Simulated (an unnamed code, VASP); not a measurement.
# CoSi2 in two plane-wave programs, part 2 of 2

Wanted: the spread between two codes on one cell, functional and k mesh. The cell is taken from a series of runs on this material, whose earlier steps may have relaxed, scaled, displaced or heated it; both programs get it as it stands.

VASP 6.6.1 and the unnamed code.

So far: Starting point; VASP: zone-centre phonons, PBEsol.

### Step 3. The unnamed code: zone-centre phonons, PBEsol

Level of this step: the unnamed code beside VASP: Kohn-Sham DFT, plane waves, PBEsol (unnamed code).

The unnamed code runs on its PAW soft_1 files.

The same cell, functional, mesh and smearing now go to the unnamed code, which takes its cutoff from its data sets.

Contents of input.yaml:

```yaml
crystal:
  lattice:
    - [0.0328241339, 2.6625364075, 2.6625364075]
    - [2.6625364075, 0.0328241339, 2.6625364075]
    - [2.6625364075, 2.6625364075, 0.0328241339]
  atoms:
    - { symbol: Si, position: [0.2481811474, 0.2481811474, 0.2481811474] }
    - { symbol: Si, position: [0.7518188526, 0.7518188526, 0.7518188526] }
    - { symbol: Co, position: [0.0, 0.0, 0.0] }
kpoints:
  mp_grid: { grid: [16, 16, 16] }
hamiltonian:
  xc: pbesol
  pseudopotentials: { kind: paw, paw: { folder: soft_1 }, xc_functional: pbe }
scf:
  occupations: { method: methfessel_paxton, width: 0.2 }
output:
  eigenvalues: true
phonons:
  method: dfpt
```

Run with:

```bash
$ dft run input.yaml --threads 4 --pin off --max-ram 10240MiB --backend cpu --events-out ev --progress --plain --runs-dir out
```

Numbers of over 12 decimals in the logs are rounded to 6 here.

The program printed:

```text
Engine: dft, x86_64-unknown-linux-gnu
Pseudopotentials: kind: paw
Pseudopotential: Si, paw, valence charge 4, recommended cutoff 420 eV (normal), soft_1/Si.paw
Pseudopotential: Co, paw, valence charge 17, recommended cutoff 420 eV (normal), soft_1/Co.paw
Functional definition: PBEsol
  exchange = pbesol_x
  correlation = pbesol_c
Crystal: 3 atoms, lattice volume = 37.052 Å³
Basis set: ecut = 420 eV, 725 PW (Γ), exchange–correlation on 54×54×54 points (8 copies of the dense FFT grid, shifted against one another)
Bands: 17, of which v1, the nominal top of the filled ones, is band 13 counted from 1 (12 counted from 0)
Symmetry: 12 space group operations
k-points: 1098 of 4096 (irreducible under 2 space group operations, time reversal used)
Non-local potential: Si, projectors of the file, l = 0: 2, l = 1: 2, l = 2: 1
Non-local potential: Co, projectors of the file, l = 0: 3, l = 1: 2, l = 2: 3, l = 3: 1
PAW form: soft (Blöchl's): semilocal exchange-correlation on the pseudo side does not see the compensation charge
PAW frozen core: Si, regenerated for the run's functional, and the local potential with it (the file was generated under x = pbe(κ = 0.804, μ = 0.219515), c = pbe(β = 0.066725))
PAW frozen core: Co, regenerated for the run's functional, and the local potential with it (the file was generated under x = pbe(κ = 0.804, μ = 0.219515), c = pbe(β = 0.066725))
PAW one-centre angular grid: Si, 110 points (default); XC on 64 Gauss nodes
PAW one-centre angular grid: Co, 590 points (default); XC on 64 Gauss nodes
Initial density: superposition of atomic densities (chi_scale 0.1, normalization cell, long waves kept (reshape's long-wave potential 0.00 eV rms))
Initial wavefunctions: pseudopotential atomic-orbital guess
Functional: x = pbesol(κ = 0.804, μ = 0.123457), c = pbesol(β = 0.046)
SCF iter   1: F=—  HF=-6338.928544 eV  |F-HF|=—  |Δ(HF+E_count)|=         —  Δρ=1.37e-1  dr2=7.77e0  ethr=3.10e-3  ⟨swp⟩=5.1  Hψ=95232  notcnv=0
preconditioner: auto → Kerker (q_TF=auto, 2.555 Å⁻¹)  [metal: Δε(μ)=0.007 eV  Ē_g=8.986 eV  σ=0.200 eV  W_gap=0.03  n_scr=14 (ndim 8)  ℏωp=25.2 eV  f_vac=0.000  D(μ)=0.87/eV (n_scr^D=2)]
SCF iter   2: F=—  HF=-6338.205267 eV  |F-HF|=—  |Δ(HF+E_count)|=   7.23e-1  S|Δr|=    0.00e0  Δρ=5.93e-2  dr2=2.02e0  ethr=3.10e-3  ⟨swp⟩=2.8  Hψ=39381  notcnv=0  defer=199
SCF iter   3: F=—  HF=-6337.742820 eV  |F-HF|=—  |Δ(HF+E_count)|=   4.62e-1  S|Δr|=    0.00e0  Δρ=2.10e-2  dr2=2.27e-1  ethr=3.10e-3  ⟨swp⟩=2.1  Hψ=32511  notcnv=0  defer=199
SCF iter   4: F=—  HF=-6337.715138 eV  |F-HF|=—  |Δ(HF+E_count)|=   2.77e-2  S|Δr|=    0.00e0  Δρ=9.69e-3  dr2=2.51e-2  ethr=9.08e-4  ⟨swp⟩=1.2  Hψ=27630  notcnv=0  defer=185
SCF iter   5: F=—  HF=-6337.714404 eV  |F-HF|=—  |Δ(HF+E_count)|=   7.34e-4  S|Δr|=    0.00e0  Δρ=3.37e-3  dr2=5.38e-3  ethr=1.00e-4  ⟨swp⟩=1.1  Hψ=19182  notcnv=0  defer=181
SCF iter   6: F=—  HF=-6337.713660 eV  |F-HF|=—  |Δ(HF+E_count)|=   7.44e-4  S|Δr|=    0.00e0  Δρ=8.72e-4  dr2=4.62e-4  ethr=2.15e-5  ⟨swp⟩=1.0  Hψ=18657  notcnv=0  defer=181
SCF iter   7: F=—  HF=-6337.713643 eV  |F-HF|=—  |Δ(HF+E_count)|=   1.68e-5  S|Δr|=    0.00e0  Δρ=1.40e-4  dr2=1.19e-5  ethr=1.85e-6  ⟨swp⟩=2.2  Hψ=27903  notcnv=0  defer=181
SCF iter   8: F=—  HF=-6337.713643 eV  |F-HF|=—  |Δ(HF+E_count)|=   7.37e-7  S|Δr|=    0.00e0  Δρ=1.50e-5  dr2=1.36e-7  ethr=4.75e-8  ⟨swp⟩=2.1  Hψ=23403  notcnv=0  defer=181
SCF iter   9: F=—  HF=-6337.713643 eV  |F-HF|=—  |Δ(HF+E_count)|=   8.73e-8  S|Δr|=    0.00e0  Δρ=3.44e-6  dr2=3.26e-9  ethr=5.43e-10  ⟨swp⟩=2.0  Hψ=27338  notcnv=0  defer=181
SCF iter  10: F=—  HF=-6337.713643 eV  |F-HF|=—  |Δ(HF+E_count)|=  4.75e-10  S|Δr|=    0.00e0  Δρ=3.95e-7  dr2=3.36e-11  ethr=1.31e-11  ⟨swp⟩=2.4  Hψ=28176  notcnv=0  defer=181
SCF iter  11: F=-6337.713643 eV  HF=-6337.713643 eV  |F-HF|=1.82e-12  |Δ(HF+E_count)|=  2.73e-12  S|Δr|=    0.00e0  Δρ=9.59e-8  dr2=2.06e-12  ethr=1.00e-12  ⟨swp⟩=6.6  Hψ=83604  notcnv=0
SCF 1 converged in 11 iterations: F = -6337.713643 eV  dr2 = 2.06e-12
  greatest PAW one-centre occupation: 1.000 electrons in one spin orbital (limit 2), on the Co atom at site 2 (counted from 0), in its partial waves of l = 1
DFPT response loops at Γ: preconditioner auto → Kerker (q_TF=auto, 2.555 Å⁻¹) (partly filled bands, converged f_vac=0.000); β = 1.00, the filter's whole step (`scf.mixing.beta` (0.50) is not read by the response loops under this deck's `scf.mixing.preconditioner`; to damp them name `kerker` or `kerker_dos`, under which they read `scf.mixing.beta`, and type it under 1.00, their step now; both keys bind the ground state too); Broyden in place of MSR1
SCF converged after 11 iterations
Stability not checked: this state was not tested for a lower state beside it, because cold or Methfessel-Paxton smearing, or corrected tetrahedra, fill the levels in a way that the test cannot read (fill_not_monotonic; see scf.lower_state_search)
Free energy (F): -6337.713643 eV
Harris-Foulkes:  -6337.713643 eV  (|F-HF|=1.82e-12)
Internal energy: -6337.714398 eV  (E = F + TS)
E sigma→0 (E₀):  -6337.713832 eV
Entropy (-TS):   0.000755 eV (0.252 meV/atom)
Fermi energy:    13.342907 eV
--- Per-component energies (eV) ---
  E_band       = -273.240919
  E_kinetic    = 386.746616
  E_local      = -3869.638944  (includes V_loc(G=0)·N_el)
  E_nonlocal   = 481.431874
  E_hartree    = 1755.969775
  E_xc         = -209.187446
  E_vxc        = -221.670023  (∫ρ·V_xc dr)
  E_paw        = -2536.745393  (= ΣΔE_a)
  E_vpaw       = -562.050095  (= ΣTr[D̂ρ^β])
  E_aug_tail   = 0.000034  (compensation charges beyond the density's cutoff)
  E_ewald      = -2346.542453
  E_core_change = 0.251541  (= ΣΔE_core)
  E_smearing   = 0.000755  (= −TS)
  E_closure    = 0.000000  (closes the sum)
  Σ components = -6337.713643   (vs F -6337.713643, Δ=0.00e0)
--- Band table (eV; the first three rows and the last of 1098) ---
  k-point 0: bands = [... 9 lower, 11.3349, 14.4650, 16.5613, 16.8360, 16.9184, 16.9184, 17.0005, 17.0005]
  k-point 1: bands = [... 9 lower, 11.3159, 14.5228, 15.7300, 16.1708, 16.3836, 17.3462, 17.5643, 18.1293]
  k-point 2: bands = [... 9 lower, 11.2682, 14.2157, 15.1370, 15.6638, 15.8315, 17.8503, 17.9462, 18.6134]
  k-point 1097: bands = [... 9 lower, 11.6070, 11.6070, 12.9389, 12.9389, 16.3495, 17.0334, 17.0334, 18.1254]
--- Phonons (Γ-DFPT): 2 representative perturbations + reference, on 1098 of 4096 k-points (Σ response iterations 6) ---
  k mesh reduced under 2 symmetry operations, with k and −k counted as one. Each operation leaves every solved perturbation unchanged. A smaller set is not used because it would not reduce the number of displacements times k-points to solve
  ASR residual: 2.866e-5 → 0.000e0 eV/Å²; symmetrization residual: 5.068e-7 eV/Å²
  ASR residual per site (eV/Å²): 1.88e-5 1.88e-5 2.87e-5
  Γ frequencies (cm⁻¹): 0.00 0.00 0.00 343.91 345.61 352.54 352.54 354.41 354.41
  non-analytic LO–TO correction: not included (Born effective charges unavailable; polar crystals: no LO–TO splitting at Γ)
```

Elapsed: 2.8 min, on 4 threads of Intel Xeon at 2.50GHz (Skylake/Cascade Lake), shared host; peak memory 2.2 GiB.

### Step 4. Differences

Known differences besides the potentials themselves: the data sets hold 25 valence electrons in the unnamed code (on its PAW soft_1 files) and 17 in VASP; the cutoff is 420 eV in the unnamed code and 600 eV in VASP; the unnamed code makes its cores anew for this functional, VASP keeps those of its PBE data sets. Total energies have different zeros and are not compared.

Both answers:

| quantity | unnamed code | VASP | difference |
| --- | --- | --- | --- |
| optical mode 1 (cm⁻¹) | 343.9 | 346.2 | -0.65 % |
| optical mode 2 (cm⁻¹) | 345.6 | 346.2 | -0.17 % |
| optical mode 3 to 4 (cm⁻¹) | 352.5 | 353.6 | -0.30 % |
| optical mode 5 to 6 (cm⁻¹) | 354.4 | 356.5 | -0.60 % |

Modes are paired by rising frequency, not by their patterns, so a pair may set unlike modes beside each other; they are those without the splitting of longitudinal modes.

### Step 5. Summary of results

| Property | Result |
| --- | --- |
| r.m.s. difference of the optical zone-centre modes, each program's sorted by frequency (zone-centre phonons, PBEsol) | 1.7 cm⁻¹ |
| difference in optical mode 1 (zone-centre phonons, PBEsol) | -0.7 % |

In words: The r.m.s. difference of the optical zone-centre modes, each program's sorted by frequency is 1.7 cm⁻¹ (zone-centre phonons, PBEsol). The data sets hold unlike numbers of valence electrons (25 in the unnamed code and 17 in VASP), so part of the differences may come from the potentials. Among the rows given in per cent, the largest difference of the zone-centre phonons, PBEsol pair is in optical mode 1, -0.7 %. Such differences can come from data sets, numerical settings and the points named under the comparisons, not from the functional's error against experiment.

[Lines on the potential files, build, host, timing and source positions are cut from VASP's logs without a mark.]

[Logs are printed without paths, hosts, clocks, repeated set-up lines and the standing remarks that a program may print on its own settings, such as how far it seeks lower states.]

[Hosts, paths, dates, database ids (printed as entryN), source tags and the programs' standing remarks are cut or masked in the printed files.]

[VASP runs that did not converge can be left out without a line of their own.]
